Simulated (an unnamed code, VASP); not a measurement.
# Cross-check of Si24HO47 (H_O) between VASP and the unnamed code

Aim: how closely do two programs agree when they are given the same cell, functional and k mesh? The cell is taken from a series of runs on this material, whose earlier steps may have relaxed, scaled, displaced or heated it; both programs get it as it stands.

Calculated with the unnamed code; plane waves, with VASP 6.6.1 beside it; HSE06.

### Step 1. Starting point

The cell holds 72 atoms: 24 Si, 47 O and 1 H. Cell: a = 9.896 Å, b = 9.896 Å, c = 10.882 Å, α = 90.0°, β = 90.0°, γ = 120.0°. It derives from SiO2 (SiO2 (P3_221)). Nearest the centre at fractional (0.294, 0.427, 0.441): H72 at 0.23 Å, Si9 at 1.67 Å, Si5 at 1.72 Å, O39 at 2.37 Å, O32 at 2.52 Å, O34 at 2.56 Å, O25 at 2.59 Å, O41 at 2.60 Å. The cell carries charge +1.

As a file:

```xyz
72
Lattice="9.8965 0.0000 0.0000 -4.9482 8.5706 0.0000 0.0000 0.0000 10.8825" Properties=species:S:1:pos:R:3 pbc="T T T"
Si    8.7372    1.9811    1.8011
Si    1.3070    2.2604   10.8675
Si   -2.5735    8.5282    3.5743
Si    8.6510    2.0792    7.2581
Si    1.3326    2.1692    5.4530
Si   -2.6267    8.5632    9.0731
Si    6.2424    6.3072    1.7899
Si   -1.1705    6.5534    0.0098
Si   -0.1424    4.2821    3.5569
Si    6.2401    6.3077    7.2641
Si   -1.1361    6.5397    5.5100
Si   -0.1292    4.3075    9.0748
Si    3.7808    2.0416    1.7997
Si    6.2657    2.3038    0.0174
Si    7.2888    0.0024    3.6417
Si    3.7536    2.0417    7.2752
Si    6.1971    2.2735    5.4232
Si    7.3140    0.0365    9.0899
Si    1.3387    6.3315    1.8191
Si    3.7893    6.5602   10.8627
Si    4.7728    4.3053    3.6127
Si    1.3246    6.3493    7.2976
Si    3.7781    6.5609    5.4464
Si    4.8100    4.2985    9.0777
O    -1.0018    3.0771    3.0178
O     0.2842    1.7716    1.1401
O     1.4618    1.1089    4.2871
O     2.7488    2.5060    0.6535
O     3.2999    0.6511    2.4644
O    -1.0746    3.1915    8.3995
O     0.7976    3.6399   10.2131
O     0.1670    1.8902    6.4722
O     1.3855    1.1245    9.7292
O     2.6943    2.5924    6.1432
O     3.2073    0.6615    7.8911
O    -3.5709    7.4623    2.9181
O    -1.6552    7.8181    4.6898
O    -2.1868    6.0578    1.1676
O    -0.9262    5.2712    4.4938
O     0.2676    6.7743    0.7088
O     0.8703    4.9201    2.5249
O    -3.5670    7.4379    8.4106
O    -1.6708    7.9268   10.2106
O    -2.1982    6.0733    6.6135
O    -1.0661    5.4266    9.7476
O     0.2847    6.8668    6.1698
O     0.7986    4.9587    7.9221
O     3.8255    3.1799    2.9487
O     5.7021    3.6466    4.7525
O     5.2342    1.8111    1.1545
O     6.3559    1.1438    4.2840
O     7.7010    2.5590    0.7186
O     8.2195    0.6228    2.4737
O     3.8800    3.1519    8.4248
O     5.7534    3.6734   10.2282
O     5.1444    1.7611    6.5321
O     6.3902    1.1734    9.7555
O     7.6041    2.5644    6.1455
O     8.2303    0.6790    7.9192
O     1.4060    7.4292    2.9917
O     3.2832    7.9467    4.7891
O     2.7676    6.0816    1.1417
O     3.8341    5.4265    4.2939
O     5.2440    6.7856    0.6265
O     5.7260    4.9484    2.4809
O     1.4269    7.4680    8.4476
O     3.3057    7.9567   10.2254
O     2.7455    6.0786    6.5908
O     3.8545    5.4250    9.7200
O     5.2310    6.7947    6.1010
O     5.7333    4.9284    7.9152
H     0.8826    3.5149    4.6449
```

### Step 2. VASP: single point, HSE06

With cell and atoms fixed, the geometry can't cause a difference; cores, projectors, grids and the points listed under the comparison can.

Lines of VASP's logs that name or quote its potential files are left out.

The run reads the wave functions of an earlier VASP run, which isn't shown here.

INCAR

```
SYSTEM = Si24HO47
PREC = Accurate
ENCUT = 520
EDIFF = 1E-06
NELM = 100
ISMEAR = -1
SIGMA = 0.01
LREAL = Auto
ALGO = Normal
LHFCALC = .TRUE.
AEXX = 0.25
GGA = PE
HFSCREEN = 0.208
LASPH = .TRUE.
NELECT = 378
NBANDS = 239
PRECFOCK = Fast
LORBIT = 11
LWAVE = .FALSE.
LCHARG = .FALSE.
ISIF = 2
```

POSCAR

```
Si24HO47
1.0
    9.8964740142      0.0000000000      0.0000000000
   -4.9482370071      8.5705979042      0.0000000000
    0.0000000000      0.0000000000     10.8824821690
Si O H
24 47 1
Direct
    0.9984333071      0.2311555476      0.1655087530
    0.2639366871      0.2637401220      0.9986188976
    0.2374825927      0.9950482102      0.3284482030
    0.9954424013      0.2425945370      0.6669489193
    0.2612050110      0.2530936394      0.5010781574
    0.2341489516      0.9991372109      0.8337380212
    0.9987254750      0.7359116271      0.1644758663
    0.2640431105      0.7646398787      0.0008966066
    0.2354219428      0.4996273001      0.3268463536
    0.9985164358      0.7359647301      0.6675063778
    0.2667200002      0.7630391637      0.5063211244
    0.2382366897      0.5025896299      0.8338876331
    0.5011386000      0.2382101333      0.1653772296
    0.7675234032      0.2688015733      0.0016005691
    0.7366471380      0.0002795557      0.3346411428
    0.4983978347      0.2382218394      0.6685271772
    0.7588297481      0.2652716325      0.4983383168
    0.7411780150      0.0042532100      0.8352737992
    0.5046397042      0.7387414425      0.1671613706
    0.7656114464      0.7654338365      0.9981835957
    0.7334366934      0.5023318461      0.3319765710
    0.5042557057      0.7408259143      0.6705805972
    0.7645175412      0.7655092118      0.5004728580
    0.7367986197      0.5015417233      0.8341581253
    0.0782886864      0.3590335851      0.2773116614
    0.1320705659      0.2067122930      0.1047608070
    0.2124056955      0.1293864049      0.3939450618
    0.4239494978      0.2923974386      0.0600520520
    0.3714298421      0.0759699132      0.2264533583
    0.0776073149      0.3723741900      0.7718401110
    0.2929456360      0.4246939948      0.9384925359
    0.1271440550      0.2205396628      0.5947390898
    0.2056045249      0.1312057596      0.8940234477
    0.4234915606      0.3024775874      0.5645055617
    0.3626774128      0.0771770407      0.7251190644
    0.0745155050      0.8706842120      0.2681439492
    0.2888479297      0.9122028060      0.4309470851
    0.1324355385      0.7068114485      0.1072904551
    0.2139267767      0.6150299273      0.4129371990
    0.4222479770      0.7904163341      0.0651320555
    0.3749748752      0.5740636188      0.2320147364
    0.0734904934      0.8678375339      0.7728549891
    0.2936163348      0.9248803827      0.9382634569
    0.1321844125      0.7086162121      0.6077243391
    0.2088622258      0.6331648243      0.8957122715
    0.4293707272      0.8012039623      0.5669451726
    0.3699843466      0.5785684164      0.7279666769
    0.5720669542      0.3710226686      0.2709618906
    0.7889083321      0.4254753100      0.4367086130
    0.6345532272      0.2113205129      0.1060914095
    0.7089694881      0.1334586061      0.3936630121
    0.9274405066      0.2985755551      0.0660329491
    0.8668796597      0.0726646228      0.2273146555
    0.5759323212      0.3677560243      0.7741603775
    0.7956596573      0.4286007706      0.9398735169
    0.6225571329      0.2054757787      0.6002418257
    0.7141578191      0.1369129776      0.8964388186
    0.9179654520      0.2992106007      0.5647114574
    0.8712511345      0.0792285188      0.7277051128
    0.5754805961      0.8668276618      0.2749117614
    0.7953605491      0.9272075792      0.4400726947
    0.6344547621      0.7095911442      0.1049134439
    0.7040024241      0.6331534110      0.3945732430
    0.9257495965      0.7917334168      0.0575722902
    0.8672803318      0.5773713906      0.2279676084
    0.5798637563      0.8713562018      0.7762556582
    0.7982118501      0.9283755683      0.9396165220
    0.6320383967      0.7092340229      0.6056321844
    0.7059725804      0.6329746775      0.8931783682
    0.9249646543      0.7927890744      0.5606267782
    0.8668459387      0.5750366935      0.7273359988
    0.2942366259      0.4101141505      0.4268227854
```

KPOINTS

```
Automatic mesh
0
Gamma
1 1 1
0 0 0
```

The projector-augmented-wave data sets are Si, O and H (PBE family, release 64).

Started as:

```console
> export OMP_NUM_THREADS=3
> mpirun -np 1 vasp_gam
```

Numbers of over 12 decimals in the logs are rounded to 6 here.

The program printed:

```text
[banner, memory and clock lines left out]
running    1 mpi-ranks, on    1 nodes
[...]
Offloading initialized ...    1 GPUs detected
[...]
LDA part: xc-table for (Slater+PW92), standard interpolation
 found WAVECAR, reading the header
 POSCAR, INCAR and KPOINTS ok, starting setup
[...]
reading WAVECAR
 the WAVECAR file was read successfully
 initial charge from wavefunction
 entering main loop
       N       E                     dE             d eps       ncg     rms          rms(c)
DAV:   1    -0.694625772866E+03   -0.69463E+03   -0.11276E+01   540   0.865E+00    0.159E+01
DAV:   2    -0.694710858646E+03   -0.85086E-01   -0.44650E-01   564   0.142E+00    0.115E+01
DAV:   3    -0.694673743997E+03    0.37115E-01   -0.40429E-02   564   0.414E-01    0.687E+00
DAV:   4    -0.694665621812E+03    0.81222E-02   -0.13598E-02   564   0.230E-01    0.392E+00
[...]
DAV:   9    -0.694662041115E+03    0.21354E-04   -0.16599E-05   572   0.137E-02    0.233E-01
DAV:  10    -0.694662036235E+03    0.48800E-05   -0.70685E-06   564   0.961E-03    0.131E-01
DAV:  11    -0.694662035646E+03    0.58921E-06   -0.20888E-06   388   0.621E-03
   1 F= -.69466204E+03 E0= -.69466204E+03  d E =-.576479E-13
```

From OUTCAR (step 2):

```text
  Total       -5.0004412     -7.9886580     -5.8722206      1.1182372      2.5867048     -0.2480628
  in kB       -8.6795924    -13.8664356    -10.1927969      1.9409973      4.4899125     -0.4305788
  external PRESSURE =     -10.9129416 kB  Pullay stress =       0.0000000 kB

 POSITION                                       TOTAL-FORCE (eV/Angst)
 -----------------------------------------------------------------------------------
      8.73716      1.98114      1.80115         0.010661      0.011801      0.024844
      1.30699      2.26041     10.86745         0.002107      0.014303      0.013832
     -2.57349      8.52816      3.57433        -0.005727      0.001716      0.004504
      8.65095      2.07918      7.25806         0.023080      0.004197     -0.013969
      1.33264      2.16916      5.45297        -0.028094      0.010295     -0.016132
     -2.62672      8.56320      9.07314        -0.008480     -0.004488      0.001726
      6.24240      6.30720      1.78991         0.004474     -0.021243      0.000702
     -1.17052      6.55342      0.00976         0.019842      0.020214      0.002964
     -0.14243      4.28210      3.55690         0.005079     -0.024896      0.053549
      6.24006      6.30766      7.26413         0.016043     -0.014787     -0.006493
     -1.13611      6.53970      5.51003         0.004638     -0.019601     -0.035376
     -0.12923      4.30749      9.07477        -0.017091     -0.001153      0.000866
      3.78078      2.04160      1.79971         0.004846     -0.013850      0.003503
      6.26568      2.30379      0.01742         0.011547      0.006393      0.006352
[...]
-----------------------------------------------------------------------------------
    total drift:                                0.002534     -0.006200      0.033497

  FREE ENERGIE OF THE ION-ELECTRON SYSTEM (eV)
  ---------------------------------------------------
  free  energy   TOTEN  =      -694.6620356458 eV

  energy  without entropy=     -694.6620356458  energy(sigma->0) =     -694.66203565

[... 3 further parts left out ...]
[key lines of the parts left out:]
E-fermi :  -0.1038
```

The run ends at a pressure of -1.09 GPa, with forces up to 0.061 eV/Å.

### Step 3. The unnamed code: single point, HSE06

The unnamed code runs on its PAW soft_1 files.

The same cell, functional, mesh and smearing now go to the unnamed code.

input.yaml

```yaml
crystal:
  checkpoint: "../qp1.hrelax.run"
  host: checkpoint
total_charge: 1
basis:
  ecutwfc: 420
  xc_grid: 2
hamiltonian:
  xc: hse06
  pseudopotentials: { kind: paw, paw: { folder: soft_1 } }
kpoints:
  mp_grid: { grid: [1, 1, 1] }
scf:
  occupations: { method: fermi_dirac, width: 0.01 }
  max_iter: 100
output:
  forces: true
  charged_corrections:
    epsilon: [2.49, 2.49, 2.52]
    static_epsilon: [4.63, 4.63, 4.85]
    defect_position: [0.293754, 0.427321, 0.440657]
  eigenvalues: true
  eigenstates: { localisation: true }
  populations: true
checkpoint:
  read: "../qp1.hrelax.run"
  write: "../qp1.hyb.run"
  compress: false
  write_wavefunctions: false
  write_every: 100000
```

Started as:

```console
> dft run input.yaml --threads 4 --pin off --max-ram 18841MiB --backend cpu --events-out ev --progress --plain --runs-dir out
```

The program printed:

```text
Warning: checkpoint.read: where the exact-exchange loop starts from the saved orbitals it accepts no state on its first cycle, because this run fills its levels by another recipe than the state's run did (scf.occupations, or the total moment that magnetization.spin_locking.lock_magnetization: hard holds), or the state does not say by which it was filled: a small first step does not show that the loop stands at its own fixed point
crystal.checkpoint: the structure is that of <dir>, a `relax` run, at its step 11: its result, under hse06 at a charge of 1 e; 72 atoms read, 0 with a starting moment; crystal.structure_sha256 for this input is
exact exchange: scf.exx.singularity resolves to wigner_seitz, which cuts the screened interaction at the faces of the exchange supercell's Wigner-Seitz cell, so that each pair interacts once, at the shortest of its separations (the periodic images that this leaves out come, for a point-like exchange hole, to about 0.009 eV on a filled level). The cut falls within the interaction's reach, and what an exchange supercel [...]
Engine: dft, aarch64-unknown-linux-gnu
Pseudopotentials: kind: paw
Pseudopotential: Si, paw, valence charge 4, recommended cutoff 420 eV (normal), soft_1/Si.paw
Pseudopotential: O, paw, valence charge 6, recommended cutoff 420 eV (normal), soft_1/O.paw
Pseudopotential: H, paw, valence charge 1, recommended cutoff 420 eV (normal), soft_1/H.paw
Functional definition: HSE06
  parameter a = 0.25
  parameter omega = 0.11/bohr
  exchange = pbe_x - a*pbe_x_sr(omega) + a*exact_x_sr(omega)
  correlation = pbe_c
Crystal: 72 atoms, lattice volume = 923.038 Å³
Basis set: ecut = 420 eV, 18049 PW (Γ), exchange–correlation on 144×144×150 points (8 copies of the dense FFT grid, shifted against one another)
Bands: 261, of which v1, the nominal top of the filled ones, is band 189 counted from 1 (188 counted from 0)
Symmetry: 1 space group operations
Space group: P1 (ITA 1), of the structure as read, at distance tolerance 9.7e-5 Å
k-points: 1
Non-local potential: Si, projectors of the file, l = 0: 2, l = 1: 2, l = 2: 1
Non-local potential: O, projectors of the file, l = 0: 2, l = 1: 2, l = 2: 1
Non-local potential: H, projectors of the file, l = 0: 2, l = 1: 1
PAW form: soft (Blöchl's): semilocal exchange-correlation on the pseudo side does not see the compensation charge
PAW frozen core: Si, regenerated for the run's functional, and the local potential with it (the file was generated under x = pbe(κ = 0.804, μ = 0.219515), c = pbe(β = 0.066725))
PAW frozen core: O, regenerated for the run's functional, and the local potential with it (the file was generated under x = pbe(κ = 0.804, μ = 0.219515), c = pbe(β = 0.066725))
PAW one-centre angular grid: Si, 110 points (default); XC on 64 Gauss nodes
PAW one-centre angular grid: O, 110 points (default); XC on 96 Gauss nodes
PAW one-centre angular grid: H, 110 points (default); XC on 64 Gauss nodes
Initial density: read from a saved state, or passed on in memory by an earlier SCF of this step, an earlier step, the calling program or the single point that the run made first
Stability of the state it starts from, as read at its close in the unpolarized treatment: not read, because the functional holds exact exchange (a hybrid, or Hartree-Fock), whose exchange loop this test does not read (fock_operator)
Initial wavefunctions: those read from a saved state, or passed on in memory by an earlier step or the calling program
Functional: x = pbe(κ = 0.804, μ = 0.219515) + 0.25 (exact − pbe) at short range (hse, ω = 0.207870 Å⁻¹), c = pbe(β = 0.066725); HSE06 as pw.x's `hse` composes it (authors' and Libxc's form: `xc: wpbeh`)
[...]
atom   1  Si    -0.00033930     0.01426934     0.00545468
  atom   2  Si    -0.00350171     0.00023881     0.00729559
  atom   3  Si     0.01116650    -0.01102214    -0.01277112
  atom   4  O     -0.00982971    -0.01328516    -0.01027140
  atom   5  H     -0.00891754     0.01087128    -0.01023667
  atom   6  O      0.00118295    -0.00208487    -0.00080798
  atom   7  O     -0.01252437     0.02205441     0.01469643
  atom   8  O      0.00099122    -0.00162063    -0.00052875
  atom   9  O     -0.00063220     0.00045311     0.00732043
  atom  10  Si    -0.01221242     0.01094298     0.00818210
  atom  11  Si     0.00897974    -0.01464816     0.00720441
  atom  12  Si     0.00782720    -0.00471053     0.00558677
  atom  13  O      0.00206180    -0.00444939    -0.01086056
  atom  14  O      0.00018404     0.00071983    -0.00509665
  atom  15  O      0.00811772    -0.00784866    -0.01587279
  atom  16  O      0.00123233    -0.00120864    -0.00321496
  atom  17  O     -0.01171896    -0.00443575    -0.00468605
  atom  18  O     -0.00679083    -0.00443275     0.00017121
  atom  19  Si     0.00039376    -0.00867216    -0.00163824
  atom  20  Si     0.00464164     0.00542562     0.00248155
  atom  21  Si     0.01737220     0.00098036     0.02612653
  atom  22  O     -0.00104591     0.00885476     0.00317949
  atom  23  O      0.00482013    -0.00472645     0.00221163
  atom  24  O     -0.00131665     0.00251870    -0.00306808
[...]
atom  65  Si    -0.00834595    -0.00499684    -0.00397752
  atom  66  Si    -0.00079375     0.00113697     0.00468762
  atom  67  O      0.00141629     0.00057986     0.00224500
  atom  68  O     -0.00104531    -0.00339138     0.00259422
  atom  69  O     -0.00180232     0.00317696    -0.00320191
  atom  70  O     -0.00040908    -0.00351570    -0.00647385
  atom  71  O      0.00276843     0.00045218     0.00159643
  atom  72  O     -0.00037478    -0.00074733    -0.00563707
  max |Σ_I F_I| component: 6.66e-4 eV/Å
--- Charged-cell corrections in eV (Makov–Payne, q = +1.000 e, ε = [2.490, 2.490, 2.520] of the electrons, [4.630, 4.630, 4.850] with the ions) ---
  F (periodic)     = -42036.753708  (uncorrected; the corrections below are reported, never added to it)
  E_corr1          = +0.838576  (monopole, q²α_M/2ε̄L, of the cell on which ε is isotropic)
  F Makov-Payne    = n/a  (the rows are of the electrons' constant alone; dft place-levels tells what screens the charge)
  no potential alignment in this run, which stands beside a crystal: run the host's input off dft write-host-input, and read the two finished runs by dft place-levels (neither reads a slab, a wire or a sheet, whose cell leaves a vacuum)
--- Band table (eV) ---
  k-point 0: bands = [... 185 lower, 0.8866, 0.9431, 0.9513, 0.9688, 7.4487, 8.7563, 10.0508, 10.1443, ... 68 higher]
--- Löwdin populations: 72 sites ---
  site symbol       q [e]
     0     Si      2.1913
     1     Si      2.1962
     2     Si      2.1901
     3      O      6.7649
     4      H      1.2023
     5      O      6.7845
     6      O      6.7682
     7      O      6.7846
     8      O      6.7819
     9     Si      2.1885
    10     Si      2.2593
    11     Si      2.1962
    12      O      6.7829
    13      O      6.7850
    14      O      6.7674
    15      O      6.7850
    16      O      6.7670
    17      O      6.7861
    18     Si      2.1986
    19     Si      2.1957
    20     Si      2.2411
    21      O      6.7824
    22      O      6.7819
    23      O      6.7899
[...]
64     Si      2.1994
    65     Si      2.1944
    66      O      6.7838
    67      O      6.7837
    68      O      6.7870
    69      O      6.7831
    70      O      6.7865
    71      O      6.7838
  spilling = 0.013925 (of n_electrons = 378.000000)
```

Elapsed: 80 s, on 4 threads of Arm Neoverse V2, shared host; peak memory 2.1 GiB.

### Step 4. Side by side

Known differences besides the potentials themselves: exact exchange at q = 0 is treated differently, which shows on coarse meshes; VASP keeps PBE cores, the unnamed code makes them for the functional; the cutoff is 420 eV in the unnamed code and 520 eV in VASP (PREC = Accurate, projectors in real space); VASP takes a coarser grid for exact exchange (PRECFOCK = Fast). Total energies have different zeros and are not compared.

Compared:

```
              quantity  unnamed  VASP  difference
gap on the k mesh (eV)   6.480  6.433      +0.047
```

The largest component of a force difference here is 40 meV/Å. A gap on the mesh is an upper bound, since the band edges may lie between its points. The cell carries a charge of +1 e against a uniform background, so its pressure also hangs on how the neutralising background is counted, and in a defect's cell a gap may be the spacing between its levels.

### Step 5. Results

| Property | Result |
| --- | --- |
| r.m.s. force difference (single point, HSE06) | 16 meV/Å |
| difference in gap on the k mesh (single point, HSE06) | 0.047 eV |

**Reading.** The r.m.s. force difference is 16 meV/Å (single point, HSE06), beyond the 12 meV/Å picked in this series as the mark of a large difference. What causes the difference of the single point, HSE06 pair stays open here. Such differences can come from data sets, numerical settings and the points named under the comparisons, not from the functional's error against experiment.

[Lines on the potential files, build, host, timing and source positions are cut from VASP's logs without a mark.]

[Logs are printed without paths, hosts, clocks, repeated set-up lines and the standing remarks that a program may print on its own settings, such as how far it seeks lower states.]

[Hosts, paths, dates, database ids (printed as entryN), source tags and the programs' standing remarks are cut or masked in the printed files.]

[VASP runs that did not converge can be left out without a line of their own.]
